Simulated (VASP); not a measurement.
# HfO₂, response to an epitaxial strain: which settings are enough?

HfO₂, Fm-3m (no. 225), 12 atoms in the cell. PBE, relaxations at fixed in-plane lattice; PAW potentials Hf_pv, O (PBE set). VASP 6.6.1.

Wanted: D ln c / d ln a, c relaxed at each in-plane lattice within 0.03 d ln c / d ln a; biaxial modulus within 3 %.

The series start from Cutoff ENCUT (eV): 550; k mesh: 4 × 4 × 4; EDIFFG: -0.002; Largest in-plane strain: 0.02. Each series keeps the choices made before it, and each single choice may use up half of a tolerance. Times cover all steps of a run.

## Cutoff ENCUT (eV)

| Cutoff ENCUT (eV) | D ln c / d ln a, c relaxed at each in-plane lattice (d ln c / d ln a) | Biaxial modulus (GPa) |
|---|---|---|
| 350 | -0.422 | 717.8 |
| 400 | -0.370 | 651.2 |
| 450 | -0.350 | 633.3 |
| 500 | -0.342 | 629 |
| 550 | -0.343 | 629 |
| 600 | -0.344 | 630.1 |
| 700 (reference) | -0.342 | 630.1 |

## k mesh

| k mesh | D ln c / d ln a, c relaxed at each in-plane lattice (d ln c / d ln a) | Biaxial modulus (GPa) |
|---|---|---|
| 2 × 2 × 2 | -0.349 | 635.9 |
| 3 × 3 × 3 | -0.349 | 634.4 |
| 4 × 4 × 4 | -0.350 | 633.3 |
| 5 × 5 × 5 | -0.350 | 633.1 |
| 6 × 6 × 6 (reference) | -0.350 | 633.7 |

## EDIFFG

| EDIFFG | D ln c / d ln a, c relaxed at each in-plane lattice (d ln c / d ln a) | Biaxial modulus (GPa) |
|---|---|---|
| -0.05 | -0.330 | 638.1 |
| -0.02 | -0.330 | 638.1 |
| -0.01 | -0.346 | 636.3 |
| -0.005 | -0.347 | 636.1 |
| -0.002 | -0.349 | 635.9 |
| -0.0005 (reference) | -0.349 | 635.9 |

## Largest in-plane strain

| Largest in-plane strain | D ln c / d ln a, c relaxed at each in-plane lattice (d ln c / d ln a) | Biaxial modulus (GPa) |
|---|---|---|
| 0.03 | -0.346 | 637 |
| 0.02 | -0.346 | 636.3 |
| 0.01 | -0.335 | 637 |
| 0.005 (reference) | -0.332 | 630 |

## Question

The rows run from the loosest to the tightest. For each series: choose the loosest value from which every tighter one stays within half of the tolerance.

## Answer

- Cutoff ENCUT (eV): 450
- k mesh: 2 × 2 × 2
- EDIFFG: -0.01
- Largest in-plane strain: 0.03

## All choices together

| Input | D ln c / d ln a, c relaxed at each in-plane lattice (d ln c / d ln a) | Biaxial modulus (GPa) | Time (s) |
|---|---|---|---|
| only the atoms relax, so c stays (naive) | 0.000 | 663.6 | 319 |
| chosen settings | -0.346 | 637 | 233 |
| reference settings throughout | -0.342 | 629 | 1599 |

The tolerance is met.

## The input

INCAR.step1:
```
PREC = Accurate ; ENCUT = 450
EDIFF = 1E-8 ; ISMEAR = 0
SIGMA = 0.05 ; LREAL = F
LASPH = T ; NELM = 100
ALGO = Normal ; LWAVE = F
LCHARG = F ; IBRION = 2
NSW = 60 ; ISIF = 3
EDIFFG = -0.002 ; POTIM = 0.5
KPAR = 4
```

INCAR.step2, as INCAR.step1 but for:
```
- EDIFFG = -0.002
+ EDIFFG = -0.01
+ LATTICE_CONSTRAINTS = .FALSE. .FALSE. .TRUE.
```

KPOINTS:
```
Automatic mesh
0
Gamma
  2 2 2
  0 0 0
```

POSCAR.step1:
```
HfO2
1.0
    5.1150000000      0.0000000000      0.0000000000
    0.0000000000      5.1150000000      0.0000000000
    0.0000000000      0.0000000000      5.1150000000
Hf O
4 8
Direct
    0.0000000000      0.0000000000      0.0000000000
    0.0000000000      0.5000000000      0.5000000000
    0.5000000000      0.0000000000      0.5000000000
    0.5000000000      0.5000000000      0.0000000000
    0.2500000000      0.2500000000      0.7500000000
    0.2500000000      0.7500000000      0.7500000000
    0.2500000000      0.7500000000      0.2500000000
    0.2500000000      0.2500000000      0.2500000000
    0.7500000000      0.2500000000      0.2500000000
    0.7500000000      0.7500000000      0.2500000000
    0.7500000000      0.7500000000      0.7500000000
    0.7500000000      0.2500000000      0.7500000000
```

POSCAR.step2:
```
HfO2
1.0
    5.0697431935      0.0000000000      0.0000000000
    0.0000000000      5.0697431935      0.0000000000
    0.0000000000      0.0000000000      5.0697431935
Hf O
4 8
Direct
    0.0000000000      1.0000000000      0.0000000000
    0.0000000000      0.5000000000      0.5000000000
    0.5000000000      0.0000000000      0.5000000000
    0.5000000000      0.5000000000      0.0000000000
    0.2500000000      0.2500000000      0.7500000000
    0.2500000000      0.7500000000      0.7500000000
    0.2500000000      0.7500000000      0.2500000000
    0.2500000000      0.2500000000      0.2500000000
    0.7500000000      0.2500000000      0.2500000000
    0.7500000000      0.7500000000      0.2500000000
    0.7500000000      0.7500000000      0.7500000000
    0.7500000000      0.2500000000      0.7500000000
```

POSCAR.step4:
```
HfO2
1.0
    4.9176508977      0.0000000000      0.0000000000
    0.0000000000      4.9176508977      0.0000000000
    0.0000000000      0.0000000000      5.0697431935
Hf O
4 8
Direct
    0.0000000000      1.0000000000      0.0000000000
    0.0000000000      0.5000000000      0.5000000000
    0.5000000000      0.0000000000      0.5000000000
    0.5000000000      0.5000000000      0.0000000000
    0.2500000000      0.2500000000      0.7500000000
    0.2500000000      0.7500000000      0.7500000000
    0.2500000000      0.7500000000      0.2500000000
    0.2500000000      0.2500000000      0.2500000000
    0.7500000000      0.2500000000      0.2500000000
    0.7500000000      0.7500000000      0.2500000000
    0.7500000000      0.7500000000      0.7500000000
    0.7500000000      0.2500000000      0.7500000000
```

POSCAR.step6:
```
HfO2
1.0
    4.9936970456      0.0000000000      0.0000000000
    0.0000000000      4.9936970456      0.0000000000
    0.0000000000      0.0000000000      5.0697431935
Hf O
4 8
Direct
    0.0000000000      1.0000000000      0.0000000000
    0.0000000000      0.5000000000      0.5000000000
    0.5000000000      0.0000000000      0.5000000000
    0.5000000000      0.5000000000      0.0000000000
    0.2500000000      0.2500000000      0.7500000000
    0.2500000000      0.7500000000      0.7500000000
    0.2500000000      0.7500000000      0.2500000000
    0.2500000000      0.2500000000      0.2500000000
    0.7500000000      0.2500000000      0.2500000000
    0.7500000000      0.7500000000      0.2500000000
    0.7500000000      0.7500000000      0.7500000000
    0.7500000000      0.2500000000      0.7500000000
```

POSCAR.step8:
```
HfO2
1.0
    5.1457893414      0.0000000000      0.0000000000
    0.0000000000      5.1457893414      0.0000000000
    0.0000000000      0.0000000000      5.0697431935
Hf O
4 8
Direct
    0.0000000000      1.0000000000      0.0000000000
    0.0000000000      0.5000000000      0.5000000000
    0.5000000000      0.0000000000      0.5000000000
    0.5000000000      0.5000000000      0.0000000000
    0.2500000000      0.2500000000      0.7500000000
    0.2500000000      0.7500000000      0.7500000000
    0.2500000000      0.7500000000      0.2500000000
    0.2500000000      0.2500000000      0.2500000000
    0.7500000000      0.2500000000      0.2500000000
    0.7500000000      0.7500000000      0.2500000000
    0.7500000000      0.7500000000      0.7500000000
    0.7500000000      0.2500000000      0.7500000000
```

POSCAR.step10:
```
HfO2
1.0
    5.2218354893      0.0000000000      0.0000000000
    0.0000000000      5.2218354893      0.0000000000
    0.0000000000      0.0000000000      5.0697431935
Hf O
4 8
Direct
    0.0000000000      1.0000000000      0.0000000000
    0.0000000000      0.5000000000      0.5000000000
    0.5000000000      0.0000000000      0.5000000000
    0.5000000000      0.5000000000      0.0000000000
    0.2500000000      0.2500000000      0.7500000000
    0.2500000000      0.7500000000      0.7500000000
    0.2500000000      0.7500000000      0.2500000000
    0.2500000000      0.2500000000      0.2500000000
    0.7500000000      0.2500000000      0.2500000000
    0.7500000000      0.7500000000      0.2500000000
    0.7500000000      0.7500000000      0.7500000000
    0.7500000000      0.2500000000      0.7500000000
```

Commands (each step's output is kept before the next begins):
```
cat potpaw_PBE.64/Hf_pv/POTCAR potpaw_PBE.64/O/POTCAR > POTCAR
cp INCAR.step1 INCAR
cp POSCAR.step1 POSCAR
mpirun -np 4 vasp_std > vasp.out
# POSCAR: the relaxed cell with a and b scaled by 1
cp INCAR.step2 INCAR
cp POSCAR.step2 POSCAR
mpirun -np 4 vasp_std > vasp.out
cp CONTCAR POSCAR
mpirun -np 4 vasp_std > vasp.out
# POSCAR: the relaxed cell with a and b scaled by 0.97
cp POSCAR.step4 POSCAR
mpirun -np 4 vasp_std > vasp.out
cp CONTCAR POSCAR
mpirun -np 4 vasp_std > vasp.out
# POSCAR: the relaxed cell with a and b scaled by 0.985
cp POSCAR.step6 POSCAR
mpirun -np 4 vasp_std > vasp.out
cp CONTCAR POSCAR
mpirun -np 4 vasp_std > vasp.out
# POSCAR: the relaxed cell with a and b scaled by 1.015
cp POSCAR.step8 POSCAR
mpirun -np 4 vasp_std > vasp.out
cp CONTCAR POSCAR
mpirun -np 4 vasp_std > vasp.out
# POSCAR: the relaxed cell with a and b scaled by 1.03
cp POSCAR.step10 POSCAR
mpirun -np 4 vasp_std > vasp.out
cp CONTCAR POSCAR
mpirun -np 4 vasp_std > vasp.out
```

The chosen input took VASP 6.6.1 233 s on 4 cores (Intel Xeon Platinum 8559C (Emerald Rapids)), a shared host.

## An input that fails: the whole cell relaxes, so the strain is gone

It runs to its end, but against the unchanged starting input it is off by 0.342 d ln c / d ln a in the D ln c / d ln a, c relaxed at each in-plane lattice, 100 % in the biaxial modulus.

Changes against the starting input:
```
(steps 2 and 3 and 4 and 5 and 6 and 7 and 8 and 9 and 10 and 11)
- LATTICE_CONSTRAINTS = .FALSE. .FALSE. .TRUE.
```
